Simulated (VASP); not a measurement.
# Ag2SnHgSe4 (P1) in VASP: further runs

Ag2SnHgSe4 is run at these levels: PBEsol; tasks: single point.

All numbers are computed with VASP 6.6.1; they aren't measurements. Logs are shortened: lines on timing, memory, paths and dates and some standing lists are left out, and cuts for length are marked.

### 1 The cell of the first run

The typed cell holds 16 atoms: a = 8.461 Å, b = 7.340 Å, c = 6.990 Å, α = 90.00°, β = 90.00°, γ = 90.00°.

### 2 Single point, PBEsol

Contents of INCAR:

```
ALGO     = Normal         # electronic algorithm
EDIFF    = 1E-6           # SCF threshold, eV
ENCUT    = 400            # plane-wave cutoff, eV
GGA      = PS             # functional
GGA_COMPAT= False        
ISIF     = 2              # what is computed and relaxed
ISMEAR   = -1             # smearing method
LASPH    = True           # aspherical terms in the spheres
LCHARG   = False          # write CHGCAR
LREAL    = False          # projectors in reciprocal space
LWAVE    = False          # write WAVECAR
NBANDS   = 86             # bands
NELM     = 120            # most SCF steps
PREC     = Accurate       # precision mode
SIGMA    = 0.05           # smearing width, eV
```

Contents of KPOINTS:

```
k-points
0
Gamma
  1 1 1
```

Contents of POSCAR:

```
Ag2SnHgSe4
1.0
    8.4610000000      0.0000000000      0.0000000000
    0.0000000000      7.3400000000      0.0000000000
    0.0000000000      0.0000000000      6.9901000000
Ag Sn Hg Se
4 2 2 8
Direct
    0.2645313793      0.3263623978      0.5239696142
    0.2206122208      0.9186376022     -0.1642751892
    0.5734783123      0.1041416894      0.4723251456
    0.7758420990      0.7280653951      0.0599276119
    0.0243470039      0.2597956403     -0.0410437619
    0.5052357877      0.7124795640      0.6283314974
    0.0177756766      0.6107084469      0.5500493555
    0.5219477603      0.3741144414      0.1769788701
    0.0661742111      0.6457901907     -0.0237764839
    0.5015600993      0.3503542234      0.7373714253
    0.2648859473      0.1125340599      0.1431596115
    0.2579364141      0.8997683924      0.4839701864
    0.7369105307      0.1520980926      0.0483254889
    0.7718354804      0.8793188011      0.6818357391
   -0.0314383643      0.2269618529      0.5563725841
    0.5128826380      0.7079291553      0.2079941632
```

Potentials or basis: VASP PAW PBE potentials, release 64 (Ag, Sn_d, Hg, Se).

Command:

```
cat potpaw_PBE.64/Ag/POTCAR potpaw_PBE.64/Sn_d/POTCAR potpaw_PBE.64/Hg/POTCAR potpaw_PBE.64/Se/POTCAR > POTCAR
mpirun -np 1 vasp_gam > vasp.out
```

OUTCAR:

```text
EDIFF = 1E-6
   ENCUT = 400
   GGA = PS
   ISIF = 2
   ISMEAR = -1
   LASPH = True
   LREAL = False
   NELM = 120
   PREC = Accurate

 ion  position               nearest neighbor table
   1  0.265  0.326  0.524-  10 2.51  15 2.62   7 2.96  11 3.09   3 3.10  12 3.14   8 3.28   6 3.57

   2  0.221  0.919  0.836-  12 2.48   9 2.59  11 2.60   5 3.13   6 3.19   7 3.47
   3  0.573  0.104  0.472-  10 2.66  14 2.77   8 2.89  12 3.06   1 3.10   6 3.13
   4  0.776  0.728  0.060-  16 2.46   9 2.60  14 2.87  13 3.13   8 3.47
   5  0.024  0.260  0.959-  13 2.63  11 2.64   9 2.86  15 2.86   2 3.13
   6  0.505  0.712  0.628-  14 2.59  12 2.70  10 2.77  16 2.94   3 3.13   2 3.19   1 3.57
   7  0.018  0.611  0.550-  15 2.85   1 2.96  12 2.97  14 3.01   9 3.02   2 3.47
   8  0.522  0.374  0.177-  16 2.46  13 2.60   3 2.89  11 2.91  10 3.08   1 3.28   4 3.47
   9  0.066  0.646  0.976-   2 2.59   4 2.60   5 2.86   7 3.02
  10  0.502  0.350  0.737-   1 2.51   3 2.66   6 2.77   8 3.08
  11  0.265  0.113  0.143-   2 2.60   5 2.64   8 2.91   1 3.09
  12  0.258  0.900  0.484-   2 2.48   6 2.70   7 2.97   3 3.06   1 3.14
  13  0.737  0.152  0.048-   8 2.60   5 2.63   4 3.13
  14  0.772  0.879  0.682-   6 2.59   3 2.77   4 2.87   7 3.01
  15  0.969  0.227  0.556-   1 2.62   7 2.85   5 2.86
  16  0.513  0.708  0.208-   4 2.46   8 2.46   6 2.94

  LATTYP: Found a simple orthorhombic cell.
 ALAT       =     6.9901000000
 B/A-ratio  =     1.0500565085
 C/A-ratio  =     1.2104261742

  Lattice vectors:

 A1 = (   0.0000000000,   0.0000000000,  -6.9901000000)
 A2 = (   0.0000000000,   7.3400000000,   0.0000000000)
 A3 = (   8.4610000000,   0.0000000000,   0.0000000000)

Analysis of symmetry for initial positions (statically):
=====================================================================
 Subroutine PRICEL returns:
 Original cell was already a primitive cell.

 Routine SETGRP: Setting up the symmetry group for a
 simple orthorhombic supercell.

 Subroutine GETGRP returns: Found  1 space group operations
 (whereof  1 operations were pure point group operations)
 out of a pool of  8 trial point group operations.

The static configuration has the point symmetry C_1 .

Analysis of symmetry for dynamics (positions and initial velocities):
=====================================================================
 Subroutine PRICEL returns:
 Original cell was already a primitive cell.

 Routine SETGRP: Setting up the symmetry group for a
 simple orthorhombic supercell.

 Subroutine GETGRP returns: Found  1 space group operations
 (whereof  1 operations were pure point group operations)
 out of a pool of  8 trial point group operations.

The dynamic configuration has the point symmetry C_1 .

 Subroutine INISYM returns: Found  1 space group operations
 (whereof  1 operations are pure point group operations),
 and found     1 'primitive' translations

----------------------------------------------------------------------------------------

                                     Primitive cell

  volume of cell :     434.1114

  direct lattice vectors                    reciprocal lattice vectors
     8.461000000  0.000000000  0.000000000     0.118189339  0.000000000  0.000000000
     0.000000000  7.340000000  0.000000000     0.000000000  0.136239782  0.000000000
     0.000000000  0.000000000  6.990100000     0.000000000  0.000000000  0.143059470

  length of vectors
     8.461000000  7.340000000  6.990100000     0.118189339  0.136239782  0.143059470

  position of ions in fractional coordinates (direct lattice)
     0.264531379  0.326362398  0.523969614
     0.220612221  0.918637602  0.835724811
     0.573478312  0.104141689  0.472325146
     0.775842099  0.728065395  0.059927612
     0.024347004  0.259795640  0.958956238
     0.505235788  0.712479564  0.628331497
[... 8 lines left out ...]
     0.968561636  0.226961853  0.556372584
     0.512882638  0.707929155  0.207994163

  ion indices of the primitive-cell ions
   primitive index   ion index
                 1           1
                 2           2
                 3           3
                 4           4
                 5           5
                 6           6
[... 8 lines left out ...]
                15          15
                16          16

----------------------------------------------------------------------------------------

 KPOINTS: k-points

Automatic generation of k-mesh.
 Grid dimensions read from file:
 generate k-points for:    1    1    1

 Generating k-lattice:

  Cartesian coordinates                     Fractional coordinates (reciprocal lattice)
     0.118189339  0.000000000  0.000000000     1.000000000  0.000000000  0.000000000
     0.000000000  0.136239782  0.000000000     0.000000000  1.000000000  0.000000000
     0.000000000  0.000000000  0.143059470     0.000000000  0.000000000  1.000000000

  Length of vectors
     0.118189339  0.136239782  0.143059470

  Shift w.r.t. Gamma in fractional coordinates (k-lattice)
     0.000000000  0.000000000  0.000000000

 Subroutine IBZKPT returns following result:
 ===========================================

 Found      1 irreducible k-points:

 Following reciprocal coordinates:
            Coordinates               Weight
  0.000000  0.000000  0.000000      1.000000
   k-points           NKPTS =      1   k-points in BZ     NKDIM =      1   number of bands    NBANDS=     86
   number of dos      NEDOS =    301   number of ions     NIONS =     16
   total plane-waves  NPLWV = 129024
   dimension x,y,z NGX =    56 NGY =   48 NGZ =   48
   dimension x,y,z NGXF=   112 NGYF=   96 NGZF=   96
   ions per type =               4   2   2   8
   NGX,Y,Z   is equivalent  to a cutoff of  11.00, 10.87, 11.42 a.u.
   NGXF,Y,Z  is equivalent  to a cutoff of  22.01, 21.74, 22.83 a.u.
 SYSTEM =  unknown system
   PREC   = accura    normal or accurate (medium, high low for compatibility)
   ISTART =      0    job   : 0-new  1-cont  2-samecut
   ICHARG =      2    charge: 1-file 2-atom 10-const
   ISPIN  =      1    spin polarized calculation?
   LNONCOLLINEAR =      F non collinear calculations
   LSORBIT =      F    spin-orbit coupling
   LASPH  =      T    aspherical Exc in radial PAW
   ENCUT  =  400.0 eV  29.40 Ry    5.42 a.u.  13.80 11.97 11.40*2*pi/ulx,y,z
   NELM   =    120;   NELMIN=  2; NELMDL= -5     # of ELM steps
   EDIFF  = 0.1E-05   stopping-criterion for ELM
   LREAL  =      F    real-space projection
   EDIFFG = 0.1E-04   stopping-criterion for IOM
   NSW    =      0    number of steps for IOM
   IBRION =     -1    ionic relax: 0-MD 1-quasi-New 2-CG
   NFREE  =      0    steps in history (QN), initial steepest desc. (CG)
   ISIF   =      2    stress and relaxation
   ISYM   =      2    0-nonsym 1-usesym 2-fastsym
   POTIM  = 0.5000    time-step for ionic-motion
   TEBEG  =    0.0;   TEEND  =   0.0 temperature during run
   PSTRESS=    0.0 pullay stress
   NELECT =     144.0000    total number of electrons
   NUPDOWN=      -1.0000    fix difference up-down
   EMIN   =  10.00;   EMAX   =-10.00  energy-range for DOS
   EFERMI =   0.00;   METHOD = LEGACY
   ISMEAR =    -1;   SIGMA  =   0.05  broadening in eV -4-tet -1-fermi 0-gaus
   EFERMI_NEDOS =   21; number of points for ismear=-14 and -15
   IALGO  =     38    algorithm
   IMIX   =      4    mixing-type and parameters
     AMIX     =   0.40;   BMIX     =  1.00
     AMIX_MAG =   1.60;   BMIX_MAG =  1.00
  volume/ion in A,a.u.               =      27.13       183.10
  Fermi-wavevector in a.u.,A,eV,Ry     =   1.133258  2.141546 17.473590  1.284273
  Thomas-Fermi vector in A             =   2.269960
   LORBIT       =      0    0 simple, 1 ext, 2 COOP (PROOUT), +10 PAW based schemes
   GGA     = PS    functional components
   LHFCALC =     F    Hartree Fock is set to
   AEXX    =    0.0000 exact exchange contribution
   IVDW    =     0    specifies the selected vdW correction
   LEPSILON=     F    determine dielectric tensor
   LRPA    =     F    only Hartree local field effects (RPA)
 non-spin polarized calculation
  energy-cutoff  :      400.00
  volume of cell :      434.11
 maximum number of plane-waves:      3942
 NGX is ok and might be reduce to    54
   NGX = 27   NGY = 23   NGZ = 23

 number of electron     143.9999984 magnetization

 Free energy of the ion-electron system (eV)
  ---------------------------------------------------
  ext. energy  EPLUGINS =         0.00000000
  ---------------------------------------------------
  free energy    TOTEN  =       -55.02481641 eV

  energy without entropy =      -54.99449510  energy(sigma->0) =      -55.00965576

 E-fermi :   2.8463     XC(G=0):  -9.4848

 val. band max:        2.6768264440   @ k =   0.0000   0.0000   0.0000
 cond. band min:       3.0136696333   @ k =   0.0000   0.0000   0.0000
 fundamental gap:      0.3368431893
 Fermi energy:         2.8463125723

 k-point     1 :       0.0000    0.0000    0.0000
  band No.  band energies     occupation
      1     -18.6145      2.00000
      2     -18.5779      2.00000
      3     -18.5743      2.00000
      4     -18.5634      2.00000
      5     -18.5502      2.00000
      6     -18.4687      2.00000
[... 76 lines left out ...]
     83       6.8954      0.00000
     84       7.1853      0.00000
 [bands above 84 left out]

------------------------ aborting loop because EDIFF is reached ----------------------------------------

  FORCE on cell =-STRESS in cart. coord.  units (eV):
  Direction    XX          YY          ZZ          XY          YZ          ZX
  --------------------------------------------------------------------------------------
  -------------------------------------------------------------------------------------
  Total        4.0758789    -12.7108405    -17.6866911     -1.4896452      2.3055743      1.2979730
  in kB       15.0428702    -46.9119740    -65.2763750     -5.4978425      8.5091966      4.7904367
  external PRESSURE =     -32.3818263 kB  Pullay stress =       0.0000000 kB

 VOLUME and BASIS-vectors are now :
 -----------------------------------------------------------------------------
  energy-cutoff  :      400.00
  volume of cell :      434.11
      direct lattice vectors                 reciprocal lattice vectors
     8.461000000  0.000000000  0.000000000     0.118189339  0.000000000  0.000000000
     0.000000000  7.340000000  0.000000000     0.000000000  0.136239782  0.000000000
     0.000000000  0.000000000  6.990100000     0.000000000  0.000000000  0.143059470

 POSITION                                       TOTAL-FORCE (eV/Angst)
 -----------------------------------------------------------------------------------
      2.23820      2.39550      3.66260        -0.500786     -0.430906     -0.163217
      1.86660      6.74280      5.84180        -0.365663     -0.185161      0.931425
      4.85220      0.76440      3.30160         0.226714      0.089231     -0.041961
      6.56440      5.34400      0.41890         0.814135      0.131639     -0.227623
      0.20600      1.90690      6.70320        -0.681236      0.527221     -0.227471
      4.27480      5.22960      4.39210         0.228188     -0.899762     -0.460146
[... 8 lines left out ...]
      8.19500      1.66590      3.88910         0.579544      0.827673     -0.048730
      4.33950      5.19620      1.45390        -0.143807      1.190616      0.405504
 -----------------------------------------------------------------------------------
    total drift:                                0.001219      0.000441     -0.000311

  FREE ENERGIE OF THE ION-ELECTRON SYSTEM (eV)
  ---------------------------------------------------
  free  energy   TOTEN  =       -55.0248164108 eV

  energy  without entropy=      -54.9944951014  energy(sigma->0) =      -55.00965576
```

Wall time 58 s (1 thread of Intel Xeon (Emerald Rapids), shared host); peak memory 0.32 GiB.

Results:

| Item | Value |
| --- | --- |
| Free energy | -55.0248 eV |
| Pressure | -3.2 GPa |
| Largest force | 1.312 eV/Å |

Forces on the atoms (eV/Å):
```
Ag  -0.501 -0.431 -0.163
Ag  -0.366 -0.185  0.931
Ag   0.227  0.089 -0.042
Ag   0.814  0.132 -0.228
Sn  -0.681  0.527 -0.227
Sn   0.228 -0.900 -0.460
Hg  -0.246  0.186 -0.132
Hg  -0.521 -0.773 -0.083
Se  -0.877 -0.729  0.187
Se   0.203  0.509  0.092
Se   1.232  0.420  0.161
Se  -0.594 -0.041 -0.475
Se   0.423 -0.758  0.046
Se   0.222 -0.065  0.036
Se   0.580  0.828 -0.049
Se  -0.144  1.191  0.406
```

Levels at points of the mesh, in eV from the Fermi level:
| k point | band 69 | band 70 | band 71 | band 72 | band 73 | band 74 | band 75 | band 76 |
| --- | --- | --- | --- | --- | --- | --- | --- | --- |
| (0.00, 0.00, 0.00) | -0.53 | -0.42 | -0.34 | -0.17 | 0.17 | 0.92 | 1.35 | 2.13 |

Caveat: the k points lie up to 0.90 Å⁻¹ apart, too coarse for converged energies, forces and pressures; the PAW data sets were made with another functional, which shifts forces and pressure a little; spin-orbit coupling is left out, which moves the levels of the heavy elements.

### 3 Single point, PBEsol

Contents of INCAR:

```
ALGO     = Normal         # electronic algorithm
EDIFF    = 1E-6           # SCF threshold, eV
ENCUT    = 400            # plane-wave cutoff, eV
GGA      = PS             # functional
GGA_COMPAT= F            
ISIF     = 2              # what is computed and relaxed
ISMEAR   = -1             # smearing method
LASPH    = T              # aspherical terms in the spheres
LCHARG   = F              # write CHGCAR
LREAL    = F              # projectors in reciprocal space
LWAVE    = F              # write WAVECAR
NBANDS   = 86             # bands
NELM     = 120            # most SCF steps
PREC     = Accurate       # precision mode
SIGMA    = 0.05           # smearing width, eV
```

KPOINTS is that of step 2.

Contents of POSCAR:

```
Ag2SnHgSe4
1.0
    8.4610000000      0.0000000000      0.0000000000
    0.0000000000      7.3400000000      0.0000000000
    0.0000000000      0.0000000000      6.9901000000
Ag Sn Hg Se
4 2 2 8
Direct
    0.1879210495      0.2880790191      0.4326404486
    0.2823070559      0.7179700272      0.1211427590
    0.5277272190      0.1154223433      0.4536988026
    0.8397943505      0.5350681199      0.1644182487
    0.0722609621      0.2769073569     -0.1225304359
    0.4971161801      0.7640871935      0.6368864537
   -0.0057085451      0.6472070845      0.5308078568
    0.5116061931      0.4344959128      0.1588532353
    0.0485639995      0.6425613079     -0.0834465887
    0.4522042312      0.3894959128      0.6488462254
    0.3291927668      0.1585558583      0.1107137237
    0.2126226214      0.8775613079      0.4518390295
    0.8222905094      0.1186103542      0.0329895137
    0.7740574400      0.9112670300      0.7701606558
   -0.1482567072      0.3349455041      0.4771891675
    0.6116652878      0.7670027248      0.2491237607
```

Potentials or basis: VASP PAW PBE potentials, release 64 (Ag, Sn_d, Hg, Se).

Command:

```
cat potpaw_PBE.64/Ag/POTCAR potpaw_PBE.64/Sn_d/POTCAR potpaw_PBE.64/Hg/POTCAR potpaw_PBE.64/Se/POTCAR > POTCAR
mpirun -np 1 vasp_gam > vasp.out
```

It took 92 s on 1 thread of Intel Xeon (Emerald Rapids), shared host; peak memory 0.32 GiB.

Results (log left out):

```yaml
Free_energy: -55.5683 eV
Pressure: -4.0 GPa
Largest_force: 1.079 eV/Å
```

Forces in eV/Å, atoms in the order of the input:
```
Ag  -0.137 -0.249  0.367
Ag   0.437  0.563  0.146
Ag   0.361 -0.119 -0.283
Ag   0.323 -0.046  0.094
Sn   0.751  0.004 -0.454
Sn  -0.817 -0.524 -0.472
Hg   0.170 -0.160 -0.729
Hg   0.009 -0.167 -0.055
Se   0.103 -0.522  0.441
Se  -0.309  0.539  0.399
Se  -0.806  0.001  0.146
Se   0.168  0.375  0.528
Se  -0.546 -0.169  0.386
Se   0.382  0.353 -0.444
Se   0.797 -0.084 -0.235
Se  -0.885  0.205  0.166
```

Stress tensor (GPa, compression positive):
```
-1.77 -0.48 -0.60
-0.48 -4.80 -0.79
-0.60 -0.79 -5.39
```

Levels at points of the mesh, in eV from the Fermi level:
```
           k point  band 68  band 69  band 70  band 71  band 72  band 73  band 74  band 75  band 76  band 77
(0.00, 0.00, 0.00)    -0.98    -0.88    -0.53    -0.48    -0.28     0.28     1.01     1.40     1.88     2.03
```

Caveat: the k points lie up to 0.90 Å⁻¹ apart, too coarse for converged energies, forces and pressures; the PAW data sets were made with another functional, which shifts forces and pressure a little; spin-orbit coupling is left out, which moves the levels of the heavy elements.
